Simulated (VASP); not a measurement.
# YSn3 (Fm-3m) in VASP: further runs, part 2 of 2

VASP 6.6.1.

## 5. Single point, r2SCAN

This run uses another cell than the first one, of 27.89 Å³/atom.

Input file POSCAR:

```
YSn3
1.0
    0.0000000000      3.8207900000      3.8207900000
    3.8207900000      0.0000000000      3.8207900000
    3.8207900000      3.8207900000      0.0000000000
Y Sn
1 3
Direct
    0.0000000000      0.0000000000      0.0000000000
    0.5000000000      0.5000000000      0.5000000000
    0.2500000000      0.2500000000      0.2500000000
    0.7500000000      0.7500000000      0.7500000000
```

Input file INCAR.step1:

```
PREC = Accurate
ENCUT = 520
ISMEAR = -1
SIGMA = 0.1
LREAL = F
LASPH = T
NELM = 100
NBANDS = 34
GGA = PE
ALGO = Normal
EDIFF = 1E-4
LWAVE = T
LCHARG = F
```

Input file INCAR.step2:

```
PREC = Accurate
ENCUT = 520
EDIFF = 1E-6
ISMEAR = -1
SIGMA = 0.1
LREAL = F
LASPH = T
NELM = 100
ALGO = Normal
ISIF = 2
LWAVE = F
LCHARG = F
METAGGA = R2SCAN
LMIXTAU = T
NBANDS = 34
ISTART = 1
```

Input file KPOINTS:

```
Automatic mesh
0
Gamma
  5 5 5
```

Command:

```console
$ cat potpaw_PBE.64/Y_sv/POTCAR potpaw_PBE.64/Sn_d/POTCAR > POTCAR
$ cp INCAR.step1 INCAR
$ mpirun -np 1 vasp_std > vasp.out
$ cp INCAR.step2 INCAR
$ mpirun -np 1 vasp_std > vasp.out
```

It took 2.3 min on 1 thread of Intel Xeon Platinum 8488C (Sapphire Rapids), shared host; peak memory 0.28 GiB.

It converged, with:

* Free energy: -95.0155 eV
* Pressure: -0.6 GPa
* Band gap on the k mesh: zero (an odd number of electrons rules out a gap without spin polarisation)

Levels at points of the mesh, in eV from the Fermi level:
```tsv
k point	band 25	band 26	band 27	band 28	band 29	band 30
(0.00, 0.00, 0.00)	-2.73	-1.20	-1.20	-1.20	0.83	0.83
```

Caveat: the PAW data sets were made with another functional, which shifts forces and pressure a little; spin-orbit coupling is left out, which moves the levels of the heavy elements.

## 6. Single point, r2SCAN

This run uses another cell than the first one, of 28.63 Å³/atom.

Input file POSCAR:

```
YSn3
1.0
    0.0000000000      3.8544550826      3.8544550826
    3.8544550826      0.0000000000      3.8544550826
    3.8544550826      3.8544550826      0.0000000000
Y Sn
1 3
Direct
    0.0000000000      0.0000000000      0.0000000000
    0.5000000000      0.5000000000      0.5000000000
    0.2500000000      0.2500000000      0.2500000000
    0.7500000000      0.7500000000      0.7500000000
```

Input file INCAR.step1:

```
  PREC = Accurate
  ENCUT = 520
  ISMEAR = -1
  SIGMA = 0.1
  LREAL = F
  LASPH = T
  NELM = 100
  NBANDS = 34
  GGA = PE
  ALGO = Normal
  EDIFF = 1E-4
  LWAVE = T
  LCHARG = F
```

Input file INCAR.step2:

```
  PREC = Accurate
  ENCUT = 520
  EDIFF = 1E-6
  ISMEAR = -1
  SIGMA = 0.1
  LREAL = F
  LASPH = T
  NELM = 100
  ALGO = Normal
  ISIF = 2
  LWAVE = F
  LCHARG = F
  METAGGA = R2SCAN
  LMIXTAU = T
  NBANDS = 34
  ISTART = 1
```

Input file KPOINTS:

```
regular mesh
0
Gamma
  5 5 5
```

Potentials or basis: VASP PAW PBE potentials, release 64 (Y_sv, Sn_d).

Command:

```console
$ cat potpaw_PBE.64/Y_sv/POTCAR potpaw_PBE.64/Sn_d/POTCAR > POTCAR
$ cp INCAR.step1 INCAR
$ mpirun -np 1 vasp_std > vasp.out
$ cp INCAR.step2 INCAR
$ mpirun -np 1 vasp_std > vasp.out
```

OUTCAR:

```text
PREC = Accurate
   ENCUT = 520
   EDIFF = 1E-6
   ISMEAR = -1
   LREAL = F
   LASPH = T
   NELM = 100
   ISIF = 2
   METAGGA = R2SCAN
   ISTART = 1

 ion  position               nearest neighbor table
   1  0.000  0.000  0.000-   4 3.34   4 3.34   4 3.34   3 3.34   4 3.34   3 3.34   3 3.34   3 3.34
                             2 3.85   2 3.85   2 3.85   2 3.85   2 3.85   2 3.85
   2  0.500  0.500  0.500-   3 3.34   3 3.34   3 3.34   3 3.34   4 3.34   4 3.34   4 3.34   4 3.34
                             1 3.85   1 3.85   1 3.85   1 3.85   1 3.85   1 3.85
   3  0.250  0.250  0.250-   1 3.34   1 3.34   1 3.34   1 3.34   2 3.34   2 3.34   2 3.34   2 3.34

   4  0.750  0.750  0.750-   2 3.34   2 3.34   2 3.34   1 3.34   2 3.34   1 3.34   1 3.34   1 3.34

  LATTYP: Found a face centered cubic cell.
 ALAT       =     7.7089101652

  Lattice vectors:

 A1 = (   0.0000000000,   3.8544550826,   3.8544550826)
 A2 = (   3.8544550826,   0.0000000000,   3.8544550826)
 A3 = (   3.8544550826,   3.8544550826,   0.0000000000)

Analysis of symmetry for initial positions (statically):
=====================================================================
 Subroutine PRICEL returns:
[... 161 lines left out ...]

 val. band max:        6.7269333677   @ k =  -0.4000   0.4000   0.0000
 cond. band min:       6.8321227467   @ k =   0.4000   0.2000   0.0000
 fundamental gap:      0.1051893790
 Fermi energy:         6.7769763951

 k-point     1 :       0.0000    0.0000    0.0000
  band No.  band energies     occupation
      1     -38.3860      2.00000
      2     -17.7057      2.00000
      3     -17.7057      2.00000
      4     -17.7057      2.00000
      5     -15.4783      2.00000
      6     -15.4783      2.00000
[... 359 lines left out ...]
     33      10.5468      0.00000
     34      10.9095      0.00000

------------------------ aborting loop because EDIFF is reached ----------------------------------------

  FORCE on cell =-STRESS in cart. coord.  units (eV):
  Direction    XX          YY          ZZ          XY          YZ          ZX
  --------------------------------------------------------------------------------------
  -------------------------------------------------------------------------------------
  Total       -1.3684932     -1.3684932     -1.3684932      0.0000000      0.0000000     -0.0000000
  in kB      -19.1440689    -19.1440689    -19.1440689      0.0000000      0.0000000     -0.0000000
  external PRESSURE =     -19.1440689 kB  Pullay stress =       0.0000000 kB

 VOLUME and BASIS-vectors are now :
 -----------------------------------------------------------------------------
  energy-cutoff  :      520.00
  volume of cell :      114.53
      direct lattice vectors                 reciprocal lattice vectors
     0.000000000  3.854455083  3.854455083    -0.129720022  0.129720022  0.129720022
     3.854455083  0.000000000  3.854455083     0.129720022 -0.129720022  0.129720022
     3.854455083  3.854455083  0.000000000     0.129720022  0.129720022 -0.129720022

 POSITION                                       TOTAL-FORCE (eV/Angst)
 -----------------------------------------------------------------------------------
      0.00000      0.00000      0.00000        -0.000000     -0.000000      0.000000
      3.85446      3.85446      3.85446        -0.000000     -0.000000      0.000000
      1.92723      1.92723      1.92723        -0.000000      0.000000     -0.000000
      5.78168      5.78168      5.78168         0.000000      0.000000      0.000000
 -----------------------------------------------------------------------------------
    total drift:                               -0.000000     -0.000000      0.000000

  FREE ENERGIE OF THE ION-ELECTRON SYSTEM (eV)
  ---------------------------------------------------
  free  energy   TOTEN  =       -94.9927456795 eV

  energy  without entropy=      -94.8823521414  energy(sigma->0) =      -94.93754891
```

Wall time 3.7 min (1 thread of Intel Xeon Platinum 8488C (Sapphire Rapids), shared host); peak memory 0.3 GiB.

Results:

* Free energy: -94.9927 eV
* Pressure: -1.9 GPa
* Band gap on the k mesh: zero (an odd number of electrons rules out a gap without spin polarisation)

Levels at points of the mesh, in eV from the Fermi level:
```csv
k point,band 23,band 24,band 25,band 26,band 27,band 28,band 29,band 30,band 31,band 32
"(0.00, 0.00, 0.00)",-2.64,-2.64,-2.64,-1.15,-1.15,-1.15,0.85,0.85,1.93,1.93
```

Caveat: the PAW data sets were made with another functional, which shifts forces and pressure a little; spin-orbit coupling is left out, which moves the levels of the heavy elements.

## 7. Overview

| cell | gap on the mesh (eV) | pressure (GPa) |
| --- | --- | --- |
| a = 5.255 Å, angles 60.0°, 4 atoms | none | 4.7 |
| a = 5.306 Å, angles 60.0°, 4 atoms | none | 2.6 |
| a = 5.355 Å, angles 60.0°, 4 atoms | none | 0.9 |
| a = 5.403 Å, angles 60.0°, 4 atoms | none | -0.6 |
| a = 5.451 Å, angles 60.0°, 4 atoms | none | -1.9 |

Alike in all rows: task single point; level r2SCAN; potentials or basis VASP PAW PBE potentials, release 64 (Y_sv, Sn_d); no spin polarisation; k mesh 5 × 5 × 5; cutoff (eV) 520; smearing fermi-dirac 0.1 eV.

Caveats: the PAW data sets were made with another functional, which shifts forces and pressure a little; spin-orbit coupling is left out, which moves the levels of the heavy elements; the cell stands under pressure (at least some runs).

Absolute energies hang on the potentials; compare differences alone.

The gap in the log of VASP goes by the Fermi energy; the results here count the filled bands.